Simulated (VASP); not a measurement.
## NbRu: relaxation of shape and atoms at fixed volume with LDA

The system is NbRu.

```xyz
2
Lattice="3.0272 0.0000 0.0000 0.0000 3.0272 0.0000 0.0000 0.0000 3.3848" Properties=species:S:1:pos:R:3 pbc="T T T"
Nb    0.0000    0.0000    0.0000
Ru    1.5136    1.5136    1.6924
```

```yaml
Program: VASP 6.6.1
Task: relaxation of shape and atoms at fixed volume
Functional: LDA
Potentials_or_basis: VASP PAW LDA potentials, release 64 (Nb_sv, Ru_pv)
Cutoff: 600 eV
k_mesh: 14 × 14 × 12
Occupations: fermi-dirac, width 0.15 eV
Spin: no spin polarisation
Dipole_correction: no
Further_INCAR_settings: ALGO = Fast; EDIFF = 1e-07; IBRION = 2; EDIFFG = -0.001; NSW = 80; ISIF = 4
```

| Property | Result |
| --- | --- |
| Energy gained by relaxing | 0.0 meV/atom |
| Ionic steps | 4 |
| Pressure after relaxing | -4.8 GPa |
| Band gap on the k mesh | zero (an odd number of electrons rules out a gap without spin polarisation) |

Final structure:
```xyz
2
Lattice="3.0281 0.0000 0.0000 0.0000 3.0281 0.0000 0.0000 0.0000 3.3828" Properties=species:S:1:pos:R:3 pbc="T T T"
Nb    0.0000    0.0000    0.0000
Ru    1.5140    1.5140    1.6914
```

Levels at points of the mesh, in eV from the Fermi level:
```csv
k point,band 11,band 12,band 13,band 14,band 15,band 16
"(0.00, 0.00, 0.00)",-2.30,-2.30,-1.37,0.31,1.66,3.75
"(0.50, 0.00, 0.00)",-2.42,-2.07,-1.81,-1.08,-0.84,0.24
"(0.50, 0.50, 0.00)",-4.51,0.46,1.21,2.06,2.06,2.73
"(0.00, 0.00, 0.50)",-2.54,-1.62,-1.62,-0.66,0.24,0.57
"(0.50, 0.00, 0.50)",-3.35,-0.80,0.68,0.84,1.16,1.33
"(0.50, 0.50, 0.50)",-3.09,-2.50,-2.50,-0.24,0.50,3.16
```

Run time: 2.8 min on 1 thread of Intel(R) Xeon(R) 6975P-C (Granite Rapids) (shared host), peak memory 0.28 GiB.

Caveat: the highest band is partly filled, so the run has too few bands.
